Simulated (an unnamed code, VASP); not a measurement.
# WO3: VASP beside the unnamed code, part 2 of 2

Wanted: the spread between two codes on one cell, functional and k mesh.

VASP 6.6.1 and the unnamed code.

So far: The structure; VASP: band structure, LDA, spin-orbit coupling.

**3. The unnamed code: band structure, LDA, spin-orbit coupling**

Level of this step: the unnamed code beside VASP: Kohn-Sham DFT, plane waves, LDA, spin-orbit coupling (unnamed code).

The unnamed code runs on its fully relativistic PAW (standard-fr) files.

The same cell, functional (in two slightly different forms), mesh and smearing now go to the unnamed code, which takes its cutoff from its data sets.

The input, input.yaml:

```yaml
crystal:
  lattice:
    - [2.73908287, -2.74075247, 0.0]
    - [2.73908287, 2.74075247, 0.0]
    - [0.0, 0.0, 7.6975634]
  atoms:
    - { symbol: W, position: [0.5427626603, 0.4572373397, 0.75] }
    - { symbol: W, position: [0.4572373397, 0.5427626603, 0.25] }
    - { symbol: O, position: [0.5, 0.5, 0.5] }
    - { symbol: O, position: [0.5, 0.5, 0.0] }
    - { symbol: O, position: [0.4923503384, 0.0057351137, 0.25] }
    - { symbol: O, position: [0.9942648863, 0.5076496616, 0.25] }
    - { symbol: O, position: [0.5076496616, 0.9942648863, 0.75] }
    - { symbol: O, position: [0.0057351137, 0.4923503384, 0.75] }
hamiltonian:
  xc: lda
  pseudopotentials: { kind: paw_fr }
magnetization:
  noncollinear: true
  spin_orbit: true
kpoints:
  mp_grid: { grid: [4, 4, 2] }
  band_path:
    path:
      - [0.0, 0.0, 0.0]
      - [0.21416, 0.21416, 0.0]
      - [0.42831, 0.42831, 0.0]
      - [0.4997, 0.4997, 0.0]
      - [0.42831, 0.49974, 0.0]
      - [0.14277, 0.49991, 0.0]
      - [0.0, 0.5, 0.0]
      - [0.0, 0.5, 0.21429]
      - [0.0, 0.5, 0.42857]
      - [0.14277, 0.49991, 0.5]
      - [0.35693, 0.49978, 0.5]
      - [0.4997, 0.4997, 0.5]
      - [0.21416, 0.21416, 0.5]
      - [0.0, 0.0, 0.5]
      - [0.0, 0.0, 0.35714]
      - [0.0, 0.0, 0.14286]
      - [-0.07143, 0.07143, 0.0]
      - [-0.28571, 0.28571, 0.0]
      - [-0.5, 0.5, 0.0]
      - [-0.49974, 0.50026, 0.0]
      - [-0.4997, 0.5003, 0.07143]
      - [-0.4997, 0.5003, 0.28571]
      - [-0.4997, 0.5003, 0.5]
      - [-0.49983, 0.50017, 0.5]
      - [-0.49996, 0.50004, 0.5]
      - [-0.5, 0.5, 0.42857]
      - [-0.5, 0.5, 0.14286]
      - [0.0, 0.0, 0.5]
      - [-0.21429, 0.21429, 0.5]
      - [-0.5, 0.5, 0.5]
    npoints: 1
scf:
  occupations: { method: gaussian, width: 0.01 }
  n_extra_bands: 20
output:
  forces: true
  stress: true
  eigenvalues: true
  write_density: true
  write_potential: true
  elf: true
  volumetric_format: npy
```

Run with:

```
$ dft run input.yaml --threads 4 --pin off --max-ram 9216MiB --backend cpu --events-out ev --progress --plain --runs-dir out
```

Numbers of over 12 decimals in the logs are rounded to 6 here.

Log:

```text
scf.n_extra_bands = 20 over 64 filled bands (N_el = 64.0): the run solves 84 bands
Engine: dft, aarch64-unknown-linux-gnu
Pseudopotentials: kind: paw_fr
Pseudopotential: W, paw_fr, valence charge 14, recommended cutoff 420 eV (normal), W.paw#standard-fr
Pseudopotential: O, paw_fr, valence charge 6, recommended cutoff 420 eV (normal), O.paw#standard-fr
Functional definition: SPW92
  exchange = slater_x
  correlation = pw_c
non-collinear run that drives no moment, with spin-orbit: no starting moment large enough to seed its density (crystal.atoms[].spin), no starting occupations that ask for one, no magnetisation constraint and no magnetic field, so the semilocal B_xc is pinned to zero
Crystal: 8 atoms, lattice volume = 115.573 Å³
Basis set: ecut = 420 eV, 2281 PW (Γ)
Bands: 84, of which v1, the nominal top of the filled ones, is band 64 counted from 1 (63 counted from 0)
Symmetry: 8 space group operations + 8 with time reversal
Magnetic group: BNS 63.458 (UNI 556), of the structure as read, at distance tolerance 4.9e-5 Å
k-points: 14 of 32
Projection manifold: j_resolved (fully-relativistic pseudo-atomic orbitals)
Non-local potential: W, projectors of the file, l = 0: 3, l = 1: 4, l = 2: 4, l = 3: 2
Non-local potential: O, projectors of the file, l = 0: 2, l = 1: 4, l = 2: 2
PAW form: soft (Blöchl's): semilocal exchange-correlation on the pseudo side does not see the compensation charge
PAW frozen core: W, regenerated for the run's functional, and the local potential with it (the file was generated under x = pbe(κ = 0.804, μ = 0.219515), c = pbe(β = 0.066725))
PAW frozen core: O, regenerated for the run's functional, and the local potential with it (the file was generated under x = pbe(κ = 0.804, μ = 0.219515), c = pbe(β = 0.066725))
PAW one-centre angular grid: W, 590 points (default); XC on 64 Gauss nodes
PAW one-centre angular grid: O, 110 points (default); XC on 64 Gauss nodes
Initial density: superposition of atomic densities (chi_scale 0.1, normalization cell, long waves kept (reshape's long-wave potential 0.00 eV rms))
Initial wavefunctions: pseudopotential atomic-orbital guess
Functional: x = slater, c = lda
SCF iter   1: F=—  HF=-23643.702107 eV  |F-HF|=—  |Δ(HF+E_count)|=         —  Δρ=1.10e-1  dr2=1.42e1  dr2_m=0.00e0 (ungated)  ethr=3.10e-3  |M|=0.00e0 ∫|m|=0.00e0 μB  |m|>n=0.0e0 m-floor=0.0e0 τ_xc=0.0e0  β_m=0.30  ⟨swp⟩=6.1  Hψ=2817  notcnv=0  defer=46
preconditioner: auto → Resta (q_TF=auto, 2.472 Å⁻¹)  ε∞=4.4  [insulator: Δε(μ)=2.663 eV  Ē_g=12.937 eV  σ=0.010 eV  W_gap=1.00  n_scr=38 (ndim 8)  ℏωp=23.9 eV  f_vac=0.127  D(μ)=0.00/eV (n_scr^D=0)  ε∞_Penn≈4.4]
spin=Noncollinear: Resta preconditioning applied to the charge; magnetization (m_x, m_y, m_z) channels mix plain (no charge-response kernel on spin).
SCF iter   2: F=—  HF=-23640.754200 eV  |F-HF|=—  |Δ(HF+E_count)|=    2.95e0  Δρ=4.20e-2  dr2=1.43e0  dr2_m=0.00e0 (ungated)  ethr=3.10e-3  |M|=0.00e0 ∫|m|=0.00e0 μB  |m|>n=0.0e0 m-floor=0.0e0 τ_xc=0.0e0  β_m=0.35  ⟨swp⟩=3.0  Hψ=1106  notcnv=0  defer=184
SCF iter   3: F=—  HF=-23640.475106 eV  |F-HF|=—  |Δ(HF+E_count)|=   2.79e-1  Δρ=2.51e-2  dr2=3.69e-1  dr2_m=0.00e0 (ungated)  ethr=2.23e-3  |M|=0.00e0 ∫|m|=0.00e0 μB  |m|>n=0.0e0 m-floor=0.0e0 τ_xc=0.0e0  β_m=0.67  ⟨swp⟩=2.0  Hψ=796  notcnv=0  defer=184
SCF iter   4: F=—  HF=-23640.381351 eV  |F-HF|=—  |Δ(HF+E_count)|=   9.38e-2  Δρ=5.43e-3  dr2=3.78e-2  dr2_m=0.00e0 (ungated)  ethr=5.76e-4  |M|=0.00e0 ∫|m|=0.00e0 μB  |m|>n=0.0e0 m-floor=0.0e0 τ_xc=0.0e0  β_m=0.62  ⟨swp⟩=2.7  Hψ=907  notcnv=0  defer=184
SCF iter   5: F=—  HF=-23640.377228 eV  |F-HF|=—  |Δ(HF+E_count)|=   4.12e-3  Δρ=2.37e-3  dr2=7.66e-3  dr2_m=0.00e0 (ungated)  ethr=5.90e-5  |M|=0.00e0 ∫|m|=0.00e0 μB  |m|>n=0.0e0 m-floor=0.0e0 τ_xc=0.0e0  β_m=0.70  ⟨swp⟩=2.0  Hψ=916  notcnv=0  defer=188
SCF iter   6: F=—  HF=-23640.378412 eV  |F-HF|=—  |Δ(HF+E_count)|=   1.18e-3  Δρ=1.12e-3  dr2=2.28e-3  dr2_m=0.00e0 (ungated)  ethr=1.20e-5  |M|=0.00e0 ∫|m|=0.00e0 μB  |m|>n=0.0e0 m-floor=0.0e0 τ_xc=0.0e0  β_m=0.70  ⟨swp⟩=2.1  Hψ=812  notcnv=0  defer=188
SCF iter   7: F=—  HF=-23640.378823 eV  |F-HF|=—  |Δ(HF+E_count)|=   4.11e-4  Δρ=3.86e-4  dr2=2.75e-4  dr2_m=0.00e0 (ungated)  ethr=3.56e-6  |M|=0.00e0 ∫|m|=0.00e0 μB  |m|>n=0.0e0 m-floor=0.0e0 τ_xc=0.0e0  β_m=0.85  ⟨swp⟩=2.0  Hψ=749  notcnv=0  defer=188
SCF iter   8: F=—  HF=-23640.378967 eV  |F-HF|=—  |Δ(HF+E_count)|=   1.44e-4  Δρ=4.48e-5  dr2=2.21e-6  dr2_m=0.00e0 (ungated)  ethr=4.30e-7  |M|=0.00e0 ∫|m|=0.00e0 μB  |m|>n=0.0e0 m-floor=0.0e0 τ_xc=0.0e0  β_m=0.92  ⟨swp⟩=2.0  Hψ=674  notcnv=0  defer=188
SCF iter   9: F=—  HF=-23640.378747 eV  |F-HF|=—  |Δ(HF+E_count)|=   2.20e-4  Δρ=1.29e-5  dr2=2.89e-7  dr2_m=0.00e0 (ungated)  ethr=3.46e-9  |M|=0.00e0 ∫|m|=0.00e0 μB  |m|>n=0.0e0 m-floor=0.0e0 τ_xc=0.0e0  β_m=0.96  ⟨swp⟩=2.1  Hψ=828  notcnv=0  defer=188
SCF iter  10: F=-23640.378747 eV  HF=-23640.378747 eV  |F-HF|=2.35e-9  |Δ(HF+E_count)|=   1.16e-7  Δρ=1.27e-6  dr2=1.46e-9  dr2_m=0.00e0 (ungated)  ethr=1.56e-10  |M|=0.00e0 ∫|m|=0.00e0 μB  |m|>n=0.0e0 m-floor=0.0e0 τ_xc=0.0e0  ⟨swp⟩=16.4  Hψ=4561  notcnv=0
SCF 1 converged in 10 iterations: F = -23640.378747 eV  dr2 = 1.46e-9
  greatest PAW one-centre occupation: 1.000 electrons in one spin orbital (limit 2), on the W atom at site 1 (counted from 0), in its partial waves of l = 0
NSCF: frozen V_eff on 30 k-points
SCF converged after 10 iterations
Magnetization: |M| = 0.0000 μB,  M = (+0.0000, +0.0000, +0.0000) μB
Absolute magnetization: 0.0000 μB (∫|m|)
  site 0: m = (+0.0000, +0.0000, +0.0000) μB, |m| = 0.0000 μB  (R = 0.74 Å)
  site 1: m = (+0.0000, +0.0000, +0.0000) μB, |m| = 0.0000 μB  (R = 0.74 Å)
  site 2: m = (+0.0000, +0.0000, +0.0000) μB, |m| = 0.0000 μB  (R = 0.80 Å)
  site 3: m = (+0.0000, +0.0000, +0.0000) μB, |m| = 0.0000 μB  (R = 0.80 Å)
  site 4: m = (+0.0000, +0.0000, +0.0000) μB, |m| = 0.0000 μB  (R = 0.74 Å)
  site 5: m = (+0.0000, +0.0000, +0.0000) μB, |m| = 0.0000 μB  (R = 0.74 Å)
  site 6: m = (+0.0000, +0.0000, +0.0000) μB, |m| = 0.0000 μB  (R = 0.74 Å)
  site 7: m = (+0.0000, +0.0000, +0.0000) μB, |m| = 0.0000 μB  (R = 0.74 Å)
Free energy (F): -23640.378747 eV
Harris-Foulkes:  -23640.378747 eV  (|F-HF|=2.35e-9)
Internal energy: -23640.378747 eV  (E = F + TS)
E sigma→0 (E₀):  -23640.378747 eV
Fermi energy:    5.544724 eV
--- Per-component energies (eV) ---
  E_band       = -760.150235
  E_kinetic    = 1924.779168
  E_local      = -5547.253731  (includes V_loc(G=0)·N_el)
  E_nonlocal   = 295.415803
  E_hartree    = 2031.937515
  E_xc         = -953.909147
  E_vxc        = -1023.087673  (∫ρ·V_xc dr)
  E_paw        = -17537.836721  (= ΣΔE_a)
  E_vpaw       = -473.893610  (= ΣTr[D̂ρ^β])
  E_aug_tail   = 0.014999  (compensation charges beyond the density's cutoff)
  E_ewald      = -3854.693982
  E_core_change = 1.167348  (= ΣΔE_core)
  E_smearing   = -0.000000  (= −TS)
  E_closure    = 0.000000  (closes the sum)
  Σ components = -23640.378747   (vs F -23640.378747, Δ=0.00e0)
--- Forces (eV/Å), atoms counted from 1 ---
  atom   1  W      0.00000000    -0.42124843     0.00000000
  atom   2  W      0.00000000     0.42124843     0.00000000
  atom   3  O     -0.00000000     0.00000000     0.00000000
  atom   4  O     -0.00000000     0.00000000     0.00000000
  atom   5  O     -0.23343268    -0.24623278     0.00000000
  atom   6  O      0.23343268    -0.24623278     0.00000000
  atom   7  O      0.23343268     0.24623278     0.00000000
  atom   8  O     -0.23343268     0.24623278     0.00000000
  max |Σ_I F_I| component: 2.78e-17 eV/Å
--- Stress (GPa, compression-positive) ---
      -10.023064       0.000000       0.000000
        0.000000      -9.188981       0.000000
        0.000000       0.000000     -17.755881
  P = ⅓ Tr σ = -12.3226 GPa (-123.226 kbar)
--- Band table (eV; the first three rows and the last of 14) ---
  k-point 0: bands = [... 60 lower, 4.1418, 4.1418, 4.1622, 4.1622, 5.9655, 5.9655, 6.3384, 6.3384, ... 16 higher]
  k-point 1: bands = [... 60 lower, 3.7497, 3.7497, 3.7497, 3.7497, 7.0128, 7.0128, 7.0128, 7.0128, ... 16 higher]
  k-point 2: bands = [... 60 lower, 4.1465, 4.1465, 4.4922, 4.4922, 6.1575, 6.1575, 7.6602, 7.6602, ... 16 higher]
  k-point 13: bands = [... 60 lower, 4.8880, 4.8880, 4.8880, 4.8880, 9.3441, 9.3441, 9.3441, 9.3441, ... 16 higher]
```

Elapsed: 24 s, on 4 threads of Arm Neoverse V1, shared host; peak memory 0.98 GiB.

The column dr2 measures how far the density is from self-consistency, as an energy; F and HF (Harris–Foulkes) agree once it is small.

**4. Differences**

Known differences besides the PAW data sets themselves: spin-orbit coupling enters by fully relativistic files in the unnamed code and inside the spheres in VASP; the two LDA forms differ slightly; the cutoff is 420 eV in the unnamed code and 440 eV in VASP; the unnamed code makes its cores anew for this functional, VASP keeps those of its LDA data sets. Total energies have different zeros and are not compared.

Compared:

```csv
quantity,unnamed code,VASP,difference
gap over the path points (eV),0.842,0.816,+0.025
```

Forces (eV/Å; atoms numbered as in POSCAR):

```csv
atom,"unnamed code x, y, z","VASP x, y, z"
W1,"0.000, -0.421, 0.000","0.000, -0.272, 0.000"
W2,"0.000, 0.421, 0.000","0.000, 0.272, 0.000"
O3,"0.000, 0.000, 0.000","0.000, 0.000, 0.000"
O4,"0.000, 0.000, 0.000","0.000, 0.000, 0.000"
O5,"-0.233, -0.246, 0.000","-0.116, -0.157, 0.000"
O6,"0.233, -0.246, 0.000","0.116, -0.157, 0.000"
O7,"0.233, 0.246, 0.000","0.116, 0.157, 0.000"
O8,"-0.233, 0.246, 0.000","-0.116, 0.157, 0.000"
```

Levels at points of the path, from each program's valence-band top (eV; 8 filled, then empty):

```csv
k (reciprocal lattice),unnamed code,VASP
0.000 0.000 0.000,-1.32 -1.32 -1.20 -1.20 -0.98 -0.98 -0.96 -0.96 0.84 0.84 1.21 1.21 1.96 1.96,-1.32 -1.32 -1.20 -1.20 -0.98 -0.98 -0.96 -0.96 0.82 0.82 1.19 1.19 1.93 1.93
0.214 0.214 0.000,-1.14 -1.14 -1.07 -1.07 -0.95 -0.95 -0.69 -0.69 2.15 2.15 2.38 2.38 2.91 2.91,-1.14 -1.14 -1.07 -1.07 -0.95 -0.95 -0.69 -0.69 2.13 2.13 2.36 2.36 2.89 2.89
0.428 0.428 0.000,-0.33 -0.33 -0.32 -0.32 -0.07 -0.07 -0.05 -0.05 3.56 3.56 3.90 3.90 4.80 4.80,-0.33 -0.33 -0.32 -0.32 -0.07 -0.07 -0.05 -0.05 3.55 3.55 3.88 3.88 4.79 4.79
0.500 0.500 0.000,-0.24 -0.24 -0.23 -0.23 -0.02 -0.02 0.00 0.00 3.68 3.68 4.03 4.03 4.96 4.96,-0.24 -0.24 -0.23 -0.23 -0.02 -0.02 0.00 0.00 3.66 3.66 4.01 4.01 4.95 4.95
0.428 0.500 0.000,-0.28 -0.28 -0.28 -0.28 -0.06 -0.06 -0.01 -0.01 3.61 3.61 3.98 3.98 4.88 4.88,-0.29 -0.29 -0.28 -0.28 -0.06 -0.06 -0.01 -0.01 3.59 3.59 3.96 3.96 4.87 4.87
0.143 0.500 0.000,-1.21 -1.21 -1.14 -1.14 -1.12 -1.12 -0.02 -0.02 1.70 1.70 3.81 3.81 4.04 4.04,-1.21 -1.21 -1.15 -1.15 -1.12 -1.12 -0.02 -0.02 1.68 1.68 3.80 3.80 4.03 4.03
0.000 0.500 0.000,-1.37 -1.37 -1.23 -1.23 -0.97 -0.97 -0.02 -0.02 1.05 1.05 3.80 3.80 3.99 3.99,-1.37 -1.37 -1.23 -1.23 -0.97 -0.97 -0.02 -0.02 1.02 1.02 3.79 3.79 3.98 3.98
0.000 0.500 0.214,-1.44 -1.44 -1.28 -1.28 -1.14 -1.14 -0.11 -0.11 1.52 1.52 3.79 3.79 3.89 3.89,-1.44 -1.44 -1.28 -1.28 -1.14 -1.14 -0.11 -0.11 1.50 1.50 3.78 3.78 3.87 3.87
0.000 0.500 0.429,-1.65 -1.65 -1.61 -1.61 -0.67 -0.67 -0.39 -0.39 2.45 2.45 3.08 3.08 4.00 4.00,-1.65 -1.65 -1.61 -1.61 -0.67 -0.67 -0.39 -0.39 2.43 2.43 3.06 3.06 3.98 3.98
0.143 0.500 0.500,-1.18 -1.18 -1.17 -1.17 -0.51 -0.51 -0.51 -0.51 2.98 2.98 3.00 3.00 4.04 4.04,-1.18 -1.18 -1.17 -1.17 -0.51 -0.51 -0.51 -0.51 2.97 2.97 2.98 2.98 4.02 4.02
```

The forces differ by 74 meV/Å r.m.s., which is 66.0 % of the r.m.s. force of 0.11 eV/Å (both taken over all components). Among the levels compared (up to four filled and three empty ones at each point), filled levels agree within 6 meV and empty ones within 28 meV.

**5. Further runs**

The difference is large enough to ask for its cause, so further runs change the set-up of one program at a time, as the table lists.

```csv
run,r.m.s. force difference (meV/Å)
as above,74
"cores kept as stored, as VASP does, whose cores stay as stored",68
```

The further unnamed-code run took 24 s on 4 threads of Arm Neoverse V1, shared host.

**6. Results**

- r.m.s. force difference (band structure, LDA, spin-orbit coupling): 74 meV/Å

What this shows: The r.m.s. force difference is 74 meV/Å (band structure, LDA, spin-orbit coupling), beyond the 12 meV/Å picked in this series as the mark of a large difference. For band structure, LDA, spin-orbit coupling: no further run halves the r.m.s. force difference; only the unnamed code's side was varied. 8 further runs on this material are not shown. How closely two codes agree says nothing of how well the functional describes the real material.

[Lines on the potential files, build, host, timing and source positions are cut from VASP's logs without a mark.]

[Logs are printed without paths, hosts, clocks, repeated set-up lines and the standing remarks that a program may print on its own settings, such as how far it seeks lower states.]

[Hosts, paths, dates, database ids (printed as entryN), source tags and the programs' standing remarks are cut or masked in the printed files.]
